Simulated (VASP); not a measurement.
# YSi2 (P6/mmm) in VASP: further runs

Runs on YSi2. Level: PBEsol. Tasks: single point.

All numbers are computed with VASP 6.6.1; they aren't measurements. Logs are shortened: lines on timing, memory, paths and dates and some standing lists are left out, and cuts for length are marked.

**1. The cell of the first run**

Symmetry: P6/mmm, No. 191, hexagonal system. The conventional cell has a = 4.072 Å, b = 4.072 Å, c = 3.573 Å, α = 90.00°, β = 90.00°, γ = 120.00°. Y (site symmetry 6/mmm) has 12 Si at 2.95 Å and 2 Y at 3.57 Å within 3.9 Å. Si (site symmetry -6m2) has 3 Si at 2.35 Å and 6 Y at 2.95 Å within 3.1 Å.

**2. Single point, PBEsol (17.11 Å³/atom)**

Contents of INCAR:

```
PREC     = Accurate       # precision mode
ENCUT    = 520            # plane-wave cutoff, eV
EDIFF    = 1E-6           # SCF threshold, eV
ISMEAR   = 1              # smearing method
SIGMA    = 0.35           # smearing width, eV
LREAL    = False          # projectors in reciprocal space
LASPH    = True           # aspherical terms in the spheres
NELM     = 60             # most SCF steps
ALGO     = Normal         # electronic algorithm
ISIF     = 2              # what is computed and relaxed
LWAVE    = False          # write WAVECAR
LCHARG   = True           # write CHGCAR
GGA      = PS             # functional
LELF     = True           # ELF
LVHAR    = True         
NBANDS   = 16             # bands
```

Contents of KPOINTS:

```
regular mesh
0
Gamma
  12 12 12
```

Contents of POSCAR:

```
YSi2
1.0
    4.0721352323      0.0000000000      0.0000000000
   -2.0360676161      3.5265725588      0.0000000000
    0.0000000000      0.0000000000      3.5732986664
Y Si
1 2
Direct
    0.0000000000      0.0000000000      0.0000000000
    0.3333333333      0.6666666667      0.5000000000
    0.6666666667      0.3333333333      0.5000000000
```

Potentials or basis: VASP PAW PBE potentials, release 64 (Y_sv, Si).

Command:

```
$ cat potpaw_PBE.64/Y_sv/POTCAR potpaw_PBE.64/Si/POTCAR > POTCAR
$ mpirun -np 1 vasp_std > vasp.out
```

OUTCAR:

```text
PREC = Accurate
   ENCUT = 520
   EDIFF = 1E-6
   ISMEAR = 1
   LREAL = False
   LASPH = True
   NELM = 60
   ISIF = 2
   GGA = PS

 ion  position               nearest neighbor table
   1  0.000  0.000  0.000-   2 2.95   3 2.95   2 2.95   3 2.95   2 2.95   2 2.95   3 2.95   3 2.95
                             3 2.95   3 2.95   2 2.95   2 2.95
   2  0.333  0.667  0.500-   3 2.35   3 2.35   3 2.35   1 2.95   1 2.95   1 2.95   1 2.95   1 2.95
                             1 2.95
   3  0.667  0.333  0.500-   2 2.35   2 2.35   2 2.35   1 2.95   1 2.95   1 2.95   1 2.95   1 2.95
                             1 2.95

  LATTYP: Found a hexagonal cell.
 ALAT       =     4.0721352323
 C/A-ratio  =     0.8775000000

  Lattice vectors:

 A1 = (   4.0721352323,   0.0000000000,   0.0000000000)
 A2 = (  -2.0360676161,   3.5265725588,   0.0000000000)
 A3 = (   0.0000000000,   0.0000000000,   3.5732986664)

Analysis of symmetry for initial positions (statically):
=====================================================================
 Subroutine PRICEL returns:
 Original cell was already a primitive cell.

 Routine SETGRP: Setting up the symmetry group for a
 hexagonal supercell.

 Subroutine GETGRP returns: Found 24 space group operations
 (whereof 24 operations were pure point group operations)
 out of a pool of 24 trial point group operations.

The static configuration has the point symmetry D_6h.

Analysis of symmetry for dynamics (positions and initial velocities):
=====================================================================
 Subroutine PRICEL returns:
 Original cell was already a primitive cell.

 Routine SETGRP: Setting up the symmetry group for a
 hexagonal supercell.

 Subroutine GETGRP returns: Found 24 space group operations
 (whereof 24 operations were pure point group operations)
 out of a pool of 24 trial point group operations.

The dynamic configuration has the point symmetry D_6h.

 Subroutine INISYM returns: Found 24 space group operations
 (whereof 24 operations are pure point group operations),
 and found     1 'primitive' translations

----------------------------------------------------------------------------------------

                                     Primitive cell

  volume of cell :      51.3150

  direct lattice vectors                    reciprocal lattice vectors
     4.072135232  0.000000000  0.000000000     0.245571412  0.141780721  0.000000000
    -2.036067616  3.526572559  0.000000000     0.000000000  0.283561442  0.000000000
     0.000000000  0.000000000  3.573298666     0.000000000  0.000000000  0.279853461

  length of vectors
     4.072135232  4.072135232  3.573298666     0.283561442  0.283561442  0.279853461

  position of ions in fractional coordinates (direct lattice)
     0.000000000  0.000000000  0.000000000
     0.333333333  0.666666667  0.500000000
     0.666666667  0.333333333  0.500000000

  ion indices of the primitive-cell ions
   primitive index   ion index
                 1           1
                 2           2
                 3           3

----------------------------------------------------------------------------------------

 KPOINTS: regular mesh

Automatic generation of k-mesh.
 Grid dimensions read from file:
 generate k-points for:   12   12   12

 Generating k-lattice:

  Cartesian coordinates                     Fractional coordinates (reciprocal lattice)
     0.020464284  0.011815060  0.000000000     0.083333333  0.000000000  0.000000000
     0.000000000  0.023630120  0.000000000     0.000000000  0.083333333  0.000000000
     0.000000000  0.000000000  0.023321122     0.000000000  0.000000000  0.083333333

  Length of vectors
     0.023630120  0.023630120  0.023321122

  Shift w.r.t. Gamma in fractional coordinates (k-lattice)
     0.000000000  0.000000000  0.000000000

 Subroutine IBZKPT returns following result:
 ===========================================

 Found    133 irreducible k-points:

 Following reciprocal coordinates:
            Coordinates               Weight
  0.000000  0.000000  0.000000      1.000000
  0.083333  0.000000  0.000000      6.000000
  0.166667  0.000000  0.000000      6.000000
  0.250000  0.000000  0.000000      6.000000
  0.333333  0.000000  0.000000      6.000000
  0.416667  0.000000  0.000000      6.000000
[... 16 lines left out ...]
  0.250000  0.000000  0.083333     12.000000
  0.333333  0.000000  0.083333     12.000000
 [... further k-points ...]
   k-points           NKPTS =    133   k-points in BZ     NKDIM =    133   number of bands    NBANDS=     16
   number of dos      NEDOS =    301   number of ions     NIONS =      3
   total plane-waves  NPLWV =  25200
   dimension x,y,z NGX =    30 NGY =   30 NGZ =   28
   dimension x,y,z NGXF=    60 NGYF=   60 NGZF=   56
   ions per type =               1   2
   NGX,Y,Z   is equivalent  to a cutoff of  12.25, 12.25, 13.03 a.u.
   NGXF,Y,Z  is equivalent  to a cutoff of  24.50, 24.50, 26.05 a.u.
 SYSTEM =  unknown system
   PREC   = accura    normal or accurate (medium, high low for compatibility)
   ISTART =      0    job   : 0-new  1-cont  2-samecut
   ICHARG =      2    charge: 1-file 2-atom 10-const
   ISPIN  =      1    spin polarized calculation?
   LNONCOLLINEAR =      F non collinear calculations
   LSORBIT =      F    spin-orbit coupling
   LASPH  =      T    aspherical Exc in radial PAW
   ENCUT  =  520.0 eV  38.22 Ry    6.18 a.u.   7.57  7.57  6.64*2*pi/ulx,y,z
   NELM   =     60;   NELMIN=  2; NELMDL= -5     # of ELM steps
   EDIFF  = 0.1E-05   stopping-criterion for ELM
   LREAL  =      F    real-space projection
   EDIFFG = 0.1E-04   stopping-criterion for IOM
   NSW    =      0    number of steps for IOM
   IBRION =     -1    ionic relax: 0-MD 1-quasi-New 2-CG
   NFREE  =      0    steps in history (QN), initial steepest desc. (CG)
   ISIF   =      2    stress and relaxation
   ISYM   =      2    0-nonsym 1-usesym 2-fastsym
   POTIM  = 0.5000    time-step for ionic-motion
   TEBEG  =    0.0;   TEEND  =   0.0 temperature during run
   PSTRESS=    0.0 pullay stress
   NELECT =      19.0000    total number of electrons
   NUPDOWN=      -1.0000    fix difference up-down
   EMIN   =  10.00;   EMAX   =-10.00  energy-range for DOS
   EFERMI =   0.00;   METHOD = LEGACY
   ISMEAR =     1;   SIGMA  =   0.35  broadening in eV -4-tet -1-fermi 0-gaus
   EFERMI_NEDOS =   21; number of points for ismear=-14 and -15
   IALGO  =     38    algorithm
   IMIX   =      4    mixing-type and parameters
     AMIX     =   0.40;   BMIX     =  1.00
     AMIX_MAG =   1.60;   BMIX_MAG =  1.00
  volume/ion in A,a.u.               =      17.11       115.43
  Fermi-wavevector in a.u.,A,eV,Ry     =   1.175559  2.221485 18.802435  1.381940
  Thomas-Fermi vector in A             =   2.311938
   LORBIT       =      0    0 simple, 1 ext, 2 COOP (PROOUT), +10 PAW based schemes
   GGA     = PS    functional components
   LHFCALC =     F    Hartree Fock is set to
   AEXX    =    0.0000 exact exchange contribution
   IVDW    =     0    specifies the selected vdW correction
   LEPSILON=     F    determine dielectric tensor
   LRPA    =     F    only Hartree local field effects (RPA)
 non-spin polarized calculation
 Methfessel and Paxton  Order N= 1 SIGMA  =   0.35
  energy-cutoff  :      520.00
  volume of cell :       51.32
 maximum number of plane-waves:      1397
   NGX = 15   NGY = 15   NGZ = 13

 number of electron      19.0000000 magnetization

 Free energy of the ion-electron system (eV)
  ---------------------------------------------------
  ext. energy  EPLUGINS =         0.00000000
  ---------------------------------------------------
  free energy    TOTEN  =       -19.99696365 eV

  energy without entropy =      -19.99541496  energy(sigma->0) =      -19.99644742

 E-fermi :   7.9790     XC(G=0): -11.1517

 val. band max:        7.9772938050   @ k =   0.0833   0.0000   0.3333
 cond. band min:       7.9935618458   @ k =   0.5000   0.0000   0.1667
 fundamental gap:      0.0162680408
 Fermi energy:         7.9789558030

 k-point     1 :       0.0000    0.0000    0.0000
  band No.  band energies     occupation
      1     -34.1227      2.00000
      2     -14.2339      2.00000
      3     -14.2339      2.00000
      4     -14.1115      2.00000
      5      -4.4748      2.00000
      6       3.9591      2.00000
[... 8 lines left out ...]
     15      12.8095     -0.00000
     16      12.8307     -0.00000

 k-point     2 :       0.0833    0.0000    0.0000
  band No.  band energies     occupation
      1     -34.1219      2.00000
      2     -14.2502      2.00000
      3     -14.2373      2.00000
      4     -14.1097      2.00000
      5      -4.3789      2.00000
      6       3.3812      2.00000
[... 8 lines left out ...]
     15      12.7868     -0.00000
     16      12.9550     -0.00000

 k-point     3 :       0.1667    0.0000    0.0000
  band No.  band energies     occupation
      1     -34.1198      2.00000
      2     -14.2940      2.00000
      3     -14.2463      2.00000
      4     -14.1047      2.00000
      5      -4.0980      2.00000
      6       2.3655      2.00000
[... 8 lines left out ...]
     15      12.6345     -0.00000
     16      13.2760     -0.00000

 k-point     4 :       0.2500    0.0000    0.0000
  band No.  band energies     occupation
      1     -34.1169      2.00000
      2     -14.3526      2.00000
      3     -14.2587      2.00000
      4     -14.0979      2.00000
      5      -3.6507      2.00000
      6       1.3318      2.00000
[... 8 lines left out ...]
     15      12.4307     -0.00000
     16      13.5658     -0.00000
[... 324 lines left out ...]
 k-point    22 :       0.1667    0.0000    0.0833
  band No.  band energies     occupation
      1     -34.1179      2.00000
      2     -14.2900      2.00000
      3     -14.2428      2.00000
      4     -14.1367      2.00000
      5      -4.0213      2.00000
      6       2.4154      2.00000
[... 8 lines left out ...]
     15      12.1170     -0.00000
     16      12.9171     -0.00000

 k-point    23 :       0.2500    0.0000    0.0833
  band No.  band energies     occupation
      1     -34.1150      2.00000
      2     -14.3477      2.00000
      3     -14.2550      2.00000
      4     -14.1288      2.00000
      5      -3.5856      2.00000
      6       1.3743      2.00000
[... 8 lines left out ...]
     15      12.5453     -0.00000
     16      13.4670     -0.00000

 k-point    24 :       0.3333    0.0000    0.0833
  band No.  band energies     occupation
      1     -34.1121      2.00000
      2     -14.4039      2.00000
      3     -14.2671      2.00000
      4     -14.1210      2.00000
      5      -3.0151      2.00000
      6       0.3885      2.00000
[... 8 lines left out ...]
     15      12.8233     -0.00000
     16      13.4074     -0.00000

 [... further k-points ...]
[... 5 lines left out ...]
  --------------------------------------------------------------------------------------
  -------------------------------------------------------------------------------------
  Total        1.7204817      1.7204817      4.1246649      0.0000000      0.0000000      0.0000000
  in kB       53.7175635     53.7175635    128.7819265      0.0000000      0.0000000      0.0000000
  external PRESSURE =      78.7390178 kB  Pullay stress =       0.0000000 kB

 VOLUME and BASIS-vectors are now :
 -----------------------------------------------------------------------------
  energy-cutoff  :      520.00
  volume of cell :       51.32
      direct lattice vectors                 reciprocal lattice vectors
     4.072135232  0.000000000  0.000000000     0.245571412  0.141780721  0.000000000
    -2.036067616  3.526572559  0.000000000     0.000000000  0.283561442  0.000000000
     0.000000000  0.000000000  3.573298666     0.000000000  0.000000000  0.279853461

 POSITION                                       TOTAL-FORCE (eV/Angst)
 -----------------------------------------------------------------------------------
      0.00000      0.00000      0.00000         0.000000     -0.000000     -0.000000
     -0.00000      2.35105      1.78665        -0.000000      0.000000     -0.000000
      2.03607      1.17552      1.78665         0.000000     -0.000000      0.000000
 -----------------------------------------------------------------------------------
    total drift:                                0.000000     -0.000000      0.000000

  FREE ENERGIE OF THE ION-ELECTRON SYSTEM (eV)
  ---------------------------------------------------
  free  energy   TOTEN  =       -19.9969636507 eV

  energy  without entropy=      -19.9954149612  energy(sigma->0) =      -19.99644742
```

It took 3.3 min on 1 thread of Intel Xeon 8259CL, shared host; peak memory 0.26 GiB.

What came out:

| Property | Result |
| --- | --- |
| Free energy | -19.9970 eV |
| Pressure | 7.9 GPa |
| Band gap on the k mesh | zero (an odd number of electrons rules out a gap without spin polarisation) |

Caveat: the stress differs along the axes, from 5 to 13 GPa; so wide a smearing shifts energies and pressures; the PAW data sets were made with another functional, which shifts forces and pressure a little.

(Part 1 of 2 ends here.)

The gap in the log of VASP goes by the Fermi energy; the results here count the filled bands.